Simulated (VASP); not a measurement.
# YSi2Ni2: energy above the lowest point against volume scale, fitted and tested on a withheld row

System: YSi2Ni2, 1 Y, 2 Si and 2 Ni in the cell, space group I4/mmm. From the study “YSi2Ni2 with r2SCAN: from relaxation to properties”.

Method: r2SCAN, zero-moment start; plane waves and PAW (Y_sv, Si, Ni) (VASP 6.6.1). Settings shared by all rows: PAW datasets (Y_sv, Si, Ni), PAW release PBE 64, 5×5×5 k-mesh, ENCUT 400 eV, ISMEAR 1, SIGMA 0.2 eV. At r2SCAN the magnetic starts gave no state below the non-magnetic one; other levels were not tested for magnetism. Spin-orbit coupling is left out; it would split some degenerate bands. The k-sampling is coarse for a metal, so the Fermi level, pressures and the shape of the cell carry errors. With an odd electron count and no spin the cell is a metal by construction. Modes at Γ alone can't show that the crystal is stable at other wave vectors. No search among competing phases was made, and a listed structure need not be the one stable at ambient conditions. All values are for a static lattice at zero temperature.

Computed values, one withheld:

| volume scale | energy above the lowest point (meV/atom) |
| --- | --- |
| 0.94 | 28.85 |
| 0.96 | 12.61 |
| 0.98 | 3.23 |
| 1 | 0.00 |
| 1.02 | 2.32 |
| 1.04 | ? |
| 1.06 | 21.42 |

**Question.** What energy above the lowest point should the row at volume scale = 1.04 hold? Fit a suitable law to the other rows.

**Law.** Energy against volume follows the Birch–Murnaghan form, which is a polynomial in the Eulerian strain: third order, a cubic in t = (V/1)^(−2/3) − 1. In symbols, E = c0 + c1 t + c2 t² + c3 t³, with energy above the lowest point in meV/atom.

**Fit.** Least squares on 6 rows gives c0 = 0.0021057, c1 = 26.7113, c2 = 15538.7 and c3 = 2204.

| volume scale | t | computed | fit | computed − fit |
| --- | --- | --- | --- | --- |
| 0.94 | 0.042113 | 28.85 | 28.849 | 0.001 |
| 0.96 | 0.027588 | 12.61 | 12.612 | -0.002 |
| 0.98 | 0.01356 | 3.23 | 3.227 | 0.003 |
| 1 | 0 | 0.00 | 0.002 | -0.002 |
| 1.02 | -0.013115 | 2.32 | 2.320 | 0.000 |
| 1.06 | -0.038101 | 21.42 | 21.420 | 0.000 |

The slope vanishes at t = -8.60e-4, so the minimum lies at V = 1 × (1 + t)^(−3/2) = 1.001.

Shape and fractional positions are held, so this modulus can lie above that of a cell free to relax.

**Prediction.** At volume scale = 1.04, t = -0.025808, so the law predicts 9.625 meV/atom. The computed value is 9.65 meV/atom, 0.025 above the prediction. The row lies between fitted rows, so this is an interpolation. The miss is 14 times the rms residual of the fit, 0.002.

Wall times in the study that this comes from, which may hold more runs than are used here (VASP, SCF, r2SCAN, spin-polarised, YSi2Ni2, 5 atoms, k-mesh 5×5×5, cutoff 400 eV): 7 runs, 25 to 31 s each, on 8 MPI ranks of Intel Xeon 6975P-C (Granite Rapids), shared host.

[Hosts, paths, dates, database ids (printed as entryN), source tags and the programs' standing remarks are cut or masked in the printed files.]

[A measured line is paired with the nearest computed mode of its activity, which favours agreement.]

[In band tables of VASP the shares of atoms and orbitals are scaled to a sum of 1 inside the atoms' spheres.]
